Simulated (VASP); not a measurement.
# What goes wrong when EuO is relaxed with a bad input, part 2 of 2

Aim: see how common mistakes in a VASP relaxation show up, on EuO. The starting structure is a measured crystal structure from the Crystallography Open Database. The first relaxation on each setting starts from this cell expanded by 3 % in volume.

VASP 6.6.1.

Results so far: reference 15.26 Å³ an atom; a smearing far too wide 15.14 Å³ an atom.

## (5) Relaxation with a loose energy criterion for the relaxation

Level of this step: PBEsol, spin-polarised from a ferromagnetic start (one magnetic atom a cell); plane waves and PAW (Eu, O) (VASP).

A slip made on purpose: a loose energy criterion for the relaxation. Against step 2 the input has EDIFFG = 0.1 (also changed: NELM).

Contents of INCAR:

```
SYSTEM = EuO
PREC = Accurate
ENCUT = 520
EDIFF = 1E-06
NELM = 60
ISMEAR = 1
SIGMA = 0.15
LREAL = .FALSE.
ALGO = Normal
GGA = PS
NBANDS = 23
ISPIN = 2
MAGMOM = 7 0
LMAXMIX = 6
AMIX = 0.2
BMIX = 1E-04
AMIX_MAG = 0.8
BMIX_MAG = 1E-04
LORBIT = 11
LWAVE = .FALSE.
LCHARG = .FALSE.
KPAR = 4
IBRION = 2
NSW = 50
ISIF = 3
EDIFFG = 0.1
```

Contents of POSCAR:

```
EuO
1.0
    0.0000000000      2.5974165077      2.5974165077
    2.5974165077      0.0000000000      2.5974165077
    2.5974165077      2.5974165077      0.0000000000
Eu O
1 1
Direct
    0.0000000000      0.0000000000      0.0000000000
    0.5000000000      0.5000000000      0.5000000000
```

Contents of KPOINTS:

```
Automatic mesh
0
Gamma
16 16 16
0 0 0
```

Potentials, in the order of the species: Eu and O (PBE family, release 64).

Started as:

```bash
$ mpirun -np 4 vasp_std
```

The log of the run:

```text
[... set-up lines as in an earlier step ...]
 entering main loop
       N       E                     dE             d eps       ncg     rms          rms(c)
[... 17 cycles as in an earlier step ...]
   1 F= -.22606239E+02 E0= -.22613123E+02  d E =-.226062E+02  mag=     6.9812
[...]
N       E                     dE             d eps       ncg     rms          rms(c)
[... 31 cycles as in an earlier step ...]
   2 F= -.22764740E+02 E0= -.22767900E+02  d E =-.158501E+00  mag=     6.8568
 trial-energy change:   -0.158501  1 .order   -0.123884   -0.438619    0.190850
 step:   0.7574(harm=  0.6968)  dis= 0.00000  next Energy=   -22.787393 (dE=-0.181E+00)
[...]
N       E                     dE             d eps       ncg     rms          rms(c)
DAV:   1    -0.241333180924E+02   -0.13686E+01   -0.10477E+01 19570   0.445E+01    0.377E+01
DAV:   2    -0.228715092388E+02    0.12618E+01   -0.30050E+00 18773   0.417E+01    0.137E+01
DAV:   3    -0.227837456066E+02    0.87764E-01   -0.65606E-01 24115   0.113E+01    0.112E+01
DAV:   4    -0.228148817744E+02   -0.31136E-01   -0.91462E-02 19017   0.607E+00    0.477E+00
[...]
DAV:  13    -0.227882710163E+02    0.37404E-05   -0.35662E-05 24741   0.348E-02    0.105E-01
DAV:  14    -0.227882658837E+02    0.51325E-05   -0.22598E-05 20115   0.777E-02    0.167E-02
DAV:  15    -0.227882659311E+02   -0.47304E-07   -0.12959E-06 13893   0.738E-03
   3 F= -.22788266E+02 E0= -.22792136E+02  d E =-.182027E+00  mag=     6.8890
[...]
reached required accuracy - stopping structural energy minimisation
```

It took 2.3 min on 4 MPI ranks of Intel Xeon 6975P-C (Granite Rapids), shared host; peak memory 1.4 GiB; 9.1 min of CPU time.

Parts of OUTCAR (step 5):

```text
  Total        0.0094855      0.0094855      0.0094855      0.0000000      0.0000000     -0.0000000
  in kB        0.4978275      0.4978275      0.4978275      0.0000000      0.0000000     -0.0000000
  external PRESSURE =       0.4978275 kB  Pullay stress =       0.0000000 kB

 POSITION                                       TOTAL-FORCE (eV/Angst)
 -----------------------------------------------------------------------------------
      0.00000      0.00000      0.00000        -0.000000      0.000000     -0.000000
      2.48058      2.48058      2.48058         0.000000     -0.000000      0.000000
 -----------------------------------------------------------------------------------
    total drift:                                0.000000      0.000000      0.000000

  FREE ENERGIE OF THE ION-ELECTRON SYSTEM (eV)
  ---------------------------------------------------
  free  energy   TOTEN  =       -22.7882659311 eV

  energy  without entropy=      -22.7998751540  energy(sigma->0) =      -22.79213567

 magnetization (x)
# of ion       s       p       d       f       tot
--------------------------------------------------
    1       -0.009  -0.090   0.154   6.492   6.547
    2       -0.006  -0.096   0.000   0.000  -0.102
--------------------------------------------------
tot         -0.015  -0.186   0.154   6.492   6.445

[... 2 parts as in an earlier step ...]

[... 2 further parts left out ...]
[key lines of the parts left out:]
E-fermi :   5.1817
```

With a loose energy criterion for the relaxation the cell ends at 15.264 Å³ an atom, +0.00 % from the reference.

## (6) Relaxation with an ionic step far too long

A slip made on purpose: an ionic step far too long. Against step 2 the input has IBRION = 1 and POTIM = 2 (also changed: NELM and NSW).

Changes to INCAR since step 5:

```diff
@@ -22,5 +22,6 @@
 KPAR = 4
-IBRION = 2
-NSW = 50
+IBRION = 1
+NSW = 30
 ISIF = 3
-EDIFFG = 0.1
+EDIFFG = -0.006
+POTIM = 2
```

POSCAR is that of step 5.

KPOINTS is that of step 5.

Started as:

```bash
$ mpirun -np 4 vasp_std
```

The log of the run:

```text
[... set-up lines as in an earlier step ...]
 entering main loop
       N       E                     dE             d eps       ncg     rms          rms(c)
[... 17 cycles as in an earlier step ...]
   1 F= -.22606239E+02 E0= -.22613123E+02  d E =-.226062E+02  mag=     6.9812
 BRION: g(F)=  0.175E-59 g(S)=  0.175E+01
[...]
N       E                     dE             d eps       ncg     rms          rms(c)
DAV:   1    -0.219959775674E+04   -0.21770E+04   -0.22041E+04 23762   0.104E+03    0.372E+05
DAV:   2    -0.807750928173E+03    0.13918E+04   -0.40290E+03 22764   0.114E+03BRMIX: very serious problems
 the old and the new charge density differ
 old charge density:    23.00001 new   22.99976
BRMIX: very serious problems
 the old and the new charge density differ
 old charge density:    23.00001 new   22.99976
BRMIX: very serious problems
 the old and the new charge density differ
 old charge density:    23.00001 new   22.99976
BRMIX: very serious problems
 the old and the new charge density differ
 old charge density:    23.00001 new   22.99976
    0.358E+05
[...]
|                    | |   |  _ \  | |  | |  / ____|   | |                    |
|                    | |   | |_) | | |  | | | |  __    | |                    |
|                    |_|   |  _ <  | |  | | | | |_ |   |_|                    |
|                     _    | |_) | | |__| | | |__| |    _                     |
|                    (_)   |____/   \____/   \_____|   (_)                    |
|                                                                             |
|                                                                             |
|     0 1.905e4                                                               |
|      0 1.905e4                                                              |
|      internal error in RAD_INT: RHOPS /= RHOAE                              |
|                                                                             |
|     If you are not a developer, you should not encounter this problem.      |
|     Please submit a bug report.                                             |
|                                                                             |
 -----------------------------------------------------------------------------

Abort(1) on node <host> (rank 1 in comm 0): application called MPI_Abort(MPI_COMM_WORLD, 1) - process 1
```

Elapsed: 72 s, on 4 MPI ranks.

VASP stopped with this message: “internal error in RAD_INT: RHOPS /= RHOAE”.

## (7) Relaxation with spin polarisation switched off

A slip made on purpose: spin polarisation switched off. Against step 2 the input has no ISPIN and no MAGMOM (also changed: NELM, NBANDS, LMAXMIX, AMIX, BMIX, AMIX_MAG and BMIX_MAG).

Contents of INCAR:

```
SYSTEM = EuO
PREC = Accurate
ENCUT = 520
EDIFF = 1E-06
NELM = 100
ISMEAR = 1
SIGMA = 0.15
LREAL = .FALSE.
ALGO = Normal
GGA = PS
NBANDS = 17
LORBIT = 11
LWAVE = .FALSE.
LCHARG = .FALSE.
KPAR = 4
IBRION = 2
NSW = 50
ISIF = 3
EDIFFG = -0.006
```

POSCAR is that of step 6.

KPOINTS is that of step 6.

Started as:

```bash
$ mpirun -np 4 vasp_std
```

The log of the run:

```text
[... set-up lines as in an earlier step ...]
 entering main loop
       N       E                     dE             d eps       ncg     rms          rms(c)
DAV:   1     0.143406430949E+03    0.14341E+03   -0.89928E+03  6082   0.601E+03
DAV:   2     0.536998176726E+01   -0.13804E+03   -0.13056E+03  6561   0.359E+02
DAV:   3    -0.157709737831E+02   -0.21141E+02   -0.20571E+02  7652   0.159E+02
DAV:   4    -0.173238604616E+02   -0.15529E+01   -0.14741E+01  9364   0.346E+01
[...]
DAV:  98    -0.189453536302E+02   -0.57738E+00   -0.51978E+01  7307   0.415E+01    0.660E+00
DAV:  99    -0.183678817164E+02    0.57747E+00   -0.41663E+01  7316   0.340E+01    0.443E+00
DAV: 100    -0.189453039544E+02   -0.57742E+00   -0.51978E+01  7315   0.415E+01
 -----------------------------------------------------------------------------
|                                                                             |
|           W    W    AA    RRRRR   N    N  II  N    N   GGGG   !!!           |
|           W    W   A  A   R    R  NN   N  II  NN   N  G    G  !!!           |
[...]
|                    | |   |  _ \  | |  | |  / ____|   | |                    |
|                    | |   | |_) | | |  | | | |  __    | |                    |
|                    |_|   |  _ <  | |  | | | | |_ |   |_|                    |
|                     _    | |_) | | |__| | | |__| |    _                     |
|                    (_)   |____/   \____/   \_____|   (_)                    |
|                                                                             |
|                                                                             |
|     0 1.723e4                                                               |
|      0 1.723e4                                                              |
|      internal error in RAD_INT: RHOPS /= RHOAE                              |
|                                                                             |
|     If you are not a developer, you should not encounter this problem.      |
|     Please submit a bug report.                                             |
|                                                                             |
 -----------------------------------------------------------------------------

Abort(1) on node <host> (rank 1 in comm 0): application called MPI_Abort(MPI_COMM_WORLD, 1) - process 1
```

The job ended after 1.9 min (4 MPI ranks).

VASP stopped with this message: “internal error in RAD_INT: RHOPS /= RHOAE”.

## (8) All runs side by side

| run | ended | volume (Å³/atom) | change (%) | pressure left (GPa) | core minutes |
| --- | --- | --- | --- | --- | --- |
| reference | converged | 15.264 | - | -0.05 | 16.4 |
| a smearing far too wide | converged | 15.143 | -0.79 | 0.0 | 12.7 |
| too few ionic steps | not converged | - | - | - | 6.93 |
| a loose energy criterion for the relaxation | converged | 15.264 | 0.0 | 0.05 | 9.13 |
| an ionic step far too long | stopped by VASP | - | - | - | 4.8 |
| spin polarisation switched off | stopped by VASP | - | - | - | 7.47 |

Core minutes are wall time times ranks, summed over the relaxations behind a row (those for a bulk modulus apart), on shared hosts.

## (9) Outcome

| Item | Value |
| --- | --- |
| volume of the reference | 15.26 Å³/atom |
| volume against the reference, a smearing far too wide | -0.79 % |
| volume against the reference, a loose energy criterion for the relaxation | +0.00 % |
| run with too few ionic steps | not converged |
| run with an ionic step far too long | stopped by VASP |
| run with spin polarisation switched off | stopped by VASP |

What this shows: VASP stopped by itself in the runs with an ionic step far too long and spin polarisation switched off. The run with too few ionic steps didn't converge. Finished, but with signs in the output that stand out against the reference: a smearing far too wide, with the volume changed by -0.8 % (signs: a large entropy term in the energy and a total moment of 5.8 μB a cell against 6.9 μB). Little came of a loose energy criterion for the relaxation in this material. The reference was restarted once and the runs with a slip weren't, so their cells may not have settled fully. Further runs on this material are not shown.

[Lines on the potential files, build, host, timing and source positions are cut from VASP's logs without a mark.]

[Logs are printed without paths, hosts, clocks, repeated set-up lines and the standing remarks that a program may print on its own settings, such as how far it seeks lower states.]

[Hosts, paths, dates, database ids (printed as entryN), source tags and the programs' standing remarks are cut or masked in the printed files.]
